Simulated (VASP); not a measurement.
Write the native input for VASP 6.6.1 that does the following.

```yaml
Task: electric field gradients
Functional: PBE
Potentials_or_basis: VASP PAW PBE potentials, release 64 (K_sv, B, H)
Cutoff: 520 eV
k_mesh: 5 × 5 × 3
Occupations: gaussian, width 0.01 eV
Spin: no spin polarisation
Dipole_correction: no
Further_INCAR_settings: LREAL = Auto; ALGO = Fast; EDIFF = 1e-08; NBANDS = 44
```

The structure of KB3H8 lies in POSCAR:

```
KB3H8
1.0
    3.7128150000     -4.0404300000      0.0000000000
    3.7128150000      4.0404300000      0.0000000000
    0.0000000000      0.0000000000      8.1959500000
K B H
2 6 16
Direct
    0.6654492711      0.3345507289      0.7500000000
    0.3345507289      0.6654492711      0.2500000000
    0.2805490580      0.7194509420      0.6403500816
    0.7194509420      0.2805490580      0.1403500816
    0.7194509420      0.2805490580      0.3596499184
    0.2805490580      0.7194509420      0.8596499184
    0.0911646194      0.9088353806      0.7500000000
    0.9088353806      0.0911646194      0.2500000000
    0.2028975045      0.5206508386      0.5890170516
    0.7971024955      0.4793491614      0.0890170516
    0.5206508386      0.2028975045      0.4109829484
    0.4793491614      0.7971024955      0.9109829484
    0.7971024955      0.4793491614      0.4109829484
    0.2028975045      0.5206508386      0.9109829484
    0.4793491614      0.7971024955      0.5890170516
    0.5206508386      0.2028975045      0.0890170516
    0.1374414195      0.8625585805      0.5769690564
    0.8625585805      0.1374414195      0.0769690564
    0.8625585805      0.1374414195      0.4230309436
    0.1374414195      0.8625585805      0.9230309436
    0.8729302541      0.8531368737      0.7500000000
    0.1270697459      0.1468631263      0.2500000000
    0.8531368737      0.8729302541      0.2500000000
    0.1468631263      0.1270697459      0.7500000000
```

The cell comes from a database or a generator and needn't be the stable form of this composition.

One way to write it, as run:

INCAR

```
ALGO = Fast
EDIFF = 1E-8
ENCUT = 520
GGA = PE
ISIF = 2
ISMEAR = 0
LASPH = True
LCHARG = False
LEFG = True
LREAL = Auto
LWAVE = False
NBANDS = 44
NELM = 100
PREC = Accurate
SIGMA = 0.01
```

KPOINTS

```
k-points
0
Gamma
  5 5 3
```

Potentials or basis: VASP PAW PBE potentials, release 64 (K_sv, B, H).

Command:

```bash
$ cat potpaw_PBE.64/K_sv/POTCAR potpaw_PBE.64/B/POTCAR potpaw_PBE.64/H/POTCAR > POTCAR
$ mpirun -np 1 vasp_std > vasp.out
```

Results of the run:

The pressure is 0.0 GPa. The largest force is 0.015 eV/Å and the band gap on the k mesh is 5.77 eV, indirect (least direct gap 5.92 eV).

Caveat: an odd mesh through Γ misses points on the zone boundary, where band edges often lie.

Wall time 8.8 min on 1 thread of Intel(R) Xeon(R) 6975P-C (Granite Rapids), with other jobs on the host, peak memory 0.4 GiB.
